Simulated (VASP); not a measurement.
# VOs (P-6m2) in VASP: further runs, part 2 of 2

VASP 6.6.1. The steps go on from the part before.

## (3) Single point, PBEsol, collinear spin, ferromagnetic start

Input file INCAR:

```
SYSTEM = VOs
ALGO     = Normal         ! electronic algorithm
EDIFF    = 1E-6           ! SCF threshold, eV
ENCUT    = 520            ! plane-wave cutoff, eV
GGA      = PS             ! functional
ISIF     = 2              ! what is computed and relaxed
ISMEAR   = -1             ! smearing method
ISPIN    = 2              ! spin polarisation
LASPH    = .True.         ! aspherical terms in the spheres
LCHARG   = .False.        ! write CHGCAR
LMAXMIX  = 4              ! l up to which the mixer works
LORBIT   = 11             ! projections on sites
LREAL    = .False.        ! projectors in reciprocal space
LWAVE    = .False.        ! write WAVECAR
MAGMOM   = 2 0            ! initial moments
NBANDS   = 22             ! bands
NELM     = 150            ! most SCF steps
PREC     = Accurate       ! precision mode
SIGMA    = 0.1            ! smearing width, eV
```

Input file KPOINTS:

```
k-points
0
Gamma
  7 7 4
  0 0 0
```

Input file POSCAR:

```
VOs
1.0
    2.7634120100      0.0000000000      0.0000000000
   -1.3817060000      2.3931850000      0.0000000000
    0.0000000000      0.0000000000      4.2580210000
V Os
1 1
Direct
    0.6666666667      0.3333333333      0.0000000000
    0.0000000000      0.0000000000      0.5000000000
```

Potentials or basis: VASP PAW PBE potentials, release 64 (V_sv, Os).

Launch:

```sh
> cat potpaw_PBE.64/V_sv/POTCAR potpaw_PBE.64/Os/POTCAR > POTCAR
> mpirun -np 1 vasp_std > vasp.out
```

OUTCAR:

```text
SYSTEM = VOs
   EDIFF = 1E-6
   ENCUT = 520
   GGA = PS
   ISIF = 2
   ISMEAR = -1
   ISPIN = 2
   LASPH = .True.
   LORBIT = 11
   LREAL = .False.
   NELM = 150
   PREC = Accurate

 ion  position               nearest neighbor table
   1  0.667  0.333  0.000-   2 2.66   2 2.66   2 2.66   2 2.66   2 2.66   2 2.66
   2  0.000  0.000  0.500-   1 2.66   1 2.66   1 2.66   1 2.66   1 2.66   1 2.66

  LATTYP: Found a hexagonal cell.
 ALAT       =     2.7634120100
 C/A-ratio  =     1.5408563705

  Lattice vectors:

 A1 = (   2.7634120100,   0.0000000000,   0.0000000000)
 A2 = (  -1.3817060000,   2.3931850000,   0.0000000000)
 A3 = (   0.0000000000,   0.0000000000,   4.2580210000)

Analysis of symmetry for initial positions (statically):
[... 1413 lines left out ...]
  volume of cell :       28.16
      direct lattice vectors                 reciprocal lattice vectors
     2.763412010  0.000000000  0.000000000     0.361871482  0.208926597  0.000000000
    -1.381706000  2.393185000  0.000000000     0.000000000  0.417853196  0.000000000
     0.000000000  0.000000000  4.258021000     0.000000000  0.000000000  0.234850885

 POSITION                                       TOTAL-FORCE (eV/Angst)
 -----------------------------------------------------------------------------------
      1.38171      0.79773      0.00000         0.000000     -0.000000      0.000000
      0.00000      0.00000      2.12901        -0.000000      0.000000      0.000000
 -----------------------------------------------------------------------------------
    total drift:                               -0.000000      0.000000      0.000000

  FREE ENERGIE OF THE ION-ELECTRON SYSTEM (eV)
  ---------------------------------------------------
  free  energy   TOTEN  =       -21.8479639092 eV

  energy  without entropy=      -21.7308651894  energy(sigma->0) =      -21.78941455

 total charge

# of ion       s       p       d       tot
------------------------------------------
    1        2.321   6.230   3.064  11.614
    2        0.684   0.665   6.041   7.390
--------------------------------------------------
tot          3.004   6.895   9.105  19.004

 magnetization (x)

# of ion       s       p       d       tot
------------------------------------------
    1       -0.000  -0.000  -0.001  -0.001
    2        0.000  -0.000   0.000   0.000
--------------------------------------------------
tot         -0.000  -0.000  -0.001  -0.001
```

It took 43 s on 1 thread of Intel Xeon Platinum 8488C (Sapphire Rapids), shared host; peak memory 0.17 GiB.

Results:

- Free energy: -21.8480 eV
- Pressure: -9.6 GPa
- Net moment: 0.00 μB per cell
- Valence electrons inside the program's atomic spheres: V 11.61; Os 7.39

Stress tensor (GPa, compression positive):
```
-9.72  0.00  0.00
 0.00 -9.72  0.00
 0.00  0.00 -9.36
```

Levels at points of the mesh, in eV from the Fermi level:
Spin up:
```csv
k point,band 7,band 8,band 9,band 10,band 11,band 12,band 13,band 14
"(0.00, 0.00, 0.00)",-2.11,-2.11,-0.27,-0.11,-0.11,0.37,0.37,1.08
"(0.00, 0.00, 0.50)",-2.49,-2.34,-2.34,-0.76,-0.76,-0.50,1.95,1.95
```
Spin down:
| k point | band 6 | band 7 | band 8 | band 9 | band 10 | band 11 | band 12 | band 13 | band 14 | band 15 |
| --- | --- | --- | --- | --- | --- | --- | --- | --- | --- | --- |
| (0.00, 0.00, 0.00) | -5.39 | -2.11 | -2.11 | -0.27 | -0.11 | -0.11 | 0.37 | 0.37 | 1.08 | 2.59 |
| (0.00, 0.00, 0.50) | -4.91 | -2.49 | -2.34 | -2.34 | -0.76 | -0.76 | -0.50 | 1.95 | 1.95 | 2.18 |

Caveat: the k points lie up to 0.38 Å⁻¹ apart; the PAW data sets were made with another functional, which shifts forces and pressure a little; spin-orbit coupling is left out, which moves the levels of the heavy elements.

## (4) Single point, PBEsol, collinear spin, ferromagnetic start

Input file INCAR:

```
  PREC = Accurate
  ENCUT = 520
  EDIFF = 1E-7
  ISMEAR = -1
  SIGMA = 0.1
  LREAL = False
  LASPH = True
  NELM = 150
  ALGO = Normal
  ISIF = 2
  LWAVE = False
  LCHARG = False
  ISPIN = 2
  MAGMOM = 2 0
  LORBIT = 11
  LMAXMIX = 4
  GGA = PS
  NBANDS = 22
```

Input file KPOINTS:

```
regular mesh
0
Gamma
  9 9 5
```

POSCAR is that of step 3.

Launch:

```sh
> cat potpaw_PBE.64/V_sv/POTCAR potpaw_PBE.64/Os/POTCAR > POTCAR
> mpirun -np 1 vasp_std > vasp.out
```

It took 63 s on 1 thread of Intel Xeon Platinum 8488C (Sapphire Rapids), shared host; peak memory 0.18 GiB.

Results (log left out):

* Free energy: -21.8857 eV
* Pressure: -10.0 GPa
* Net moment: 0.00 μB per cell
* Valence electrons inside the program's atomic spheres: V 11.61; Os 7.39

Stress tensor (GPa, compression positive):
```
-10.27   0.00   0.00
  0.00 -10.27   0.00
  0.00   0.00  -9.51
```

Levels at points of the mesh, in eV from the Fermi level:
Spin up:
| k point | band 7 | band 8 | band 9 | band 10 | band 11 | band 12 | band 13 | band 14 | band 15 | band 16 |
| --- | --- | --- | --- | --- | --- | --- | --- | --- | --- | --- |
| (0.00, 0.00, 0.00) | -2.08 | -2.08 | -0.27 | -0.10 | -0.10 | 0.37 | 0.37 | 1.09 | 2.59 | 2.59 |
Spin down:
```csv
k point,band 9,band 10,band 11,band 12,band 13,band 14
"(0.00, 0.00, 0.00)",-0.27,-0.10,-0.10,0.37,0.37,1.09
```

Caveat: the cell stands under tension; the PAW data sets were made with another functional, which shifts forces and pressure a little; spin-orbit coupling is left out, which moves the levels of the heavy elements.

## (5) Single point, PBEsol, collinear spin, ferromagnetic start

Input file INCAR:

```
ALGO = Normal ; EDIFF = 1E-6
ENCUT = 520 ; GGA = PS
ISIF = 2 ; ISMEAR = -1
ISPIN = 2 ; LASPH = T
LCHARG = F ; LMAXMIX = 4
LORBIT = 11 ; LREAL = F
LWAVE = F ; MAGMOM = 2 0
NBANDS = 22 ; NELM = 150
PREC = Accurate ; SIGMA = 0.1
```

Input file KPOINTS:

```
k-points
0
Gamma
  11 11 7
```

POSCAR is that of step 4.

Potentials or basis: VASP PAW PBE potentials, release 64 (V_sv, Os).

Launch:

```sh
> cat potpaw_PBE.64/V_sv/POTCAR potpaw_PBE.64/Os/POTCAR > POTCAR
> mpirun -np 1 vasp_std > vasp.out
```

OUTCAR:

```text
EDIFF = 1E-6
   ENCUT = 520
   GGA = PS
   ISIF = 2
   ISMEAR = -1
   ISPIN = 2
   LASPH = T
   LORBIT = 11
   LREAL = F
   NELM = 150
   PREC = Accurate

 ion  position               nearest neighbor table
   1  0.667  0.333  0.000-   2 2.66   2 2.66   2 2.66   2 2.66   2 2.66   2 2.66
   2  0.000  0.000  0.500-   1 2.66   1 2.66   1 2.66   1 2.66   1 2.66   1 2.66

  LATTYP: Found a hexagonal cell.
 ALAT       =     2.7634120100
 C/A-ratio  =     1.5408563705

  Lattice vectors:

 A1 = (   2.7634120100,   0.0000000000,   0.0000000000)
 A2 = (  -1.3817060000,   2.3931850000,   0.0000000000)
[... 1414 lines left out ...]

 VOLUME and BASIS-vectors are now :
 -----------------------------------------------------------------------------
  energy-cutoff  :      520.00
  volume of cell :       28.16
      direct lattice vectors                 reciprocal lattice vectors
     2.763412010  0.000000000  0.000000000     0.361871482  0.208926597  0.000000000
    -1.381706000  2.393185000  0.000000000     0.000000000  0.417853196  0.000000000
     0.000000000  0.000000000  4.258021000     0.000000000  0.000000000  0.234850885

 POSITION                                       TOTAL-FORCE (eV/Angst)
 -----------------------------------------------------------------------------------
      1.38171      0.79773      0.00000         0.000000     -0.000000      0.000000
      0.00000      0.00000      2.12901        -0.000000      0.000000      0.000000
 -----------------------------------------------------------------------------------
    total drift:                               -0.000000      0.000000      0.000000

  FREE ENERGIE OF THE ION-ELECTRON SYSTEM (eV)
  ---------------------------------------------------
  free  energy   TOTEN  =       -21.8725944157 eV

  energy  without entropy=      -21.7568876236  energy(sigma->0) =      -21.81474102

 total charge

# of ion       s       p       d       tot
------------------------------------------
    1        2.321   6.229   3.063  11.613
    2        0.685   0.663   6.043   7.392
--------------------------------------------------
tot          3.006   6.892   9.106  19.005

 magnetization (x)

# of ion       s       p       d       tot
------------------------------------------
    1        0.000   0.000   0.003   0.003
    2       -0.000   0.000  -0.000  -0.000
--------------------------------------------------
tot          0.000   0.000   0.003   0.003
```

OSZICAR:

```text
N       E                     dE             d eps       ncg     rms          rms(c)
DAV:   1     0.208661730561E+03    0.20866E+03   -0.11605E+04  5656   0.101E+03
DAV:   2    -0.170683761496E+02   -0.22573E+03   -0.21458E+03  5782   0.346E+02
DAV:   3    -0.238332101302E+02   -0.67648E+01   -0.66754E+01  6652   0.660E+01
[... 17 lines left out ...]
DAV:  21    -0.218725854639E+02   -0.10857E-04   -0.32611E-04  6686   0.613E-02    0.488E-03
DAV:  22    -0.218725912622E+02   -0.57983E-05   -0.35219E-04  6442   0.652E-02    0.331E-03
DAV:  23    -0.218725936189E+02   -0.23567E-05   -0.14836E-04  6926   0.420E-02    0.515E-03
DAV:  24    -0.218725943507E+02   -0.73181E-06   -0.12740E-05  6322   0.146E-02    0.409E-03
DAV:  25    -0.218725944157E+02   -0.65009E-07   -0.69200E-07  2912   0.322E-03
   1 F= -.21872594E+02 E0= -.21814741E+02  d E =-.115707E+00  mag=     0.0000
```

Run time: 2 min. Hardware: 1 thread of Intel Xeon Platinum 8488C (Sapphire Rapids), shared host; peak memory 0.2 GiB.

What came out:

| Quantity | Value |
| --- | --- |
| Free energy | -21.8726 eV |
| Pressure | -9.8 GPa |
| Net moment | 0.00 μB per cell |
| Valence electrons inside the program's atomic spheres | V 11.61; Os 7.39 |

Levels at points of the mesh, in eV from the Fermi level:
Spin up:
| k point | band 6 | band 7 | band 8 | band 9 | band 10 | band 11 | band 12 | band 13 | band 14 | band 15 |
| --- | --- | --- | --- | --- | --- | --- | --- | --- | --- | --- |
| (0.00, 0.00, 0.00) | -5.38 | -2.07 | -2.07 | -0.27 | -0.10 | -0.10 | 0.36 | 0.36 | 1.09 | 2.59 |
Spin down:
```
           k point  band 7  band 8  band 9  band 10  band 11  band 12  band 13  band 14
(0.00, 0.00, 0.00)   -2.07   -2.07   -0.27    -0.10    -0.10     0.37     0.37     1.09
```

Caveat: the cell stands under tension; the PAW data sets were made with another functional, which shifts forces and pressure a little; spin-orbit coupling is left out, which moves the levels of the heavy elements.

## (6) Summary

| k mesh | gap on the mesh (eV) | pressure (GPa) | moment (μB) |
| --- | --- | --- | --- |
| 6 × 6 × 3 | none | -10.5 | 0.00 |
| 7 × 7 × 4 | none | -9.6 | 0.00 |
| 9 × 9 × 5 | none | -10.0 | 0.00 |
| 11 × 11 × 7 | none | -9.8 | 0.00 |

Alike in all rows: task single point; level PBEsol; potentials or basis VASP PAW PBE potentials, release 64 (V_sv, Os); spin collinear, ferromagnetic start; cell as given; cutoff (eV) 520; smearing fermi-dirac 0.1 eV.

Caveats: some runs use coarse meshes; the PAW data sets were made with another functional, which shifts forces and pressure a little; spin-orbit coupling is left out, which moves the levels of the heavy elements; the cell stands under tension (at least some runs).

Total energies depend on the potentials used, so only differences within one code and one set of settings carry meaning.
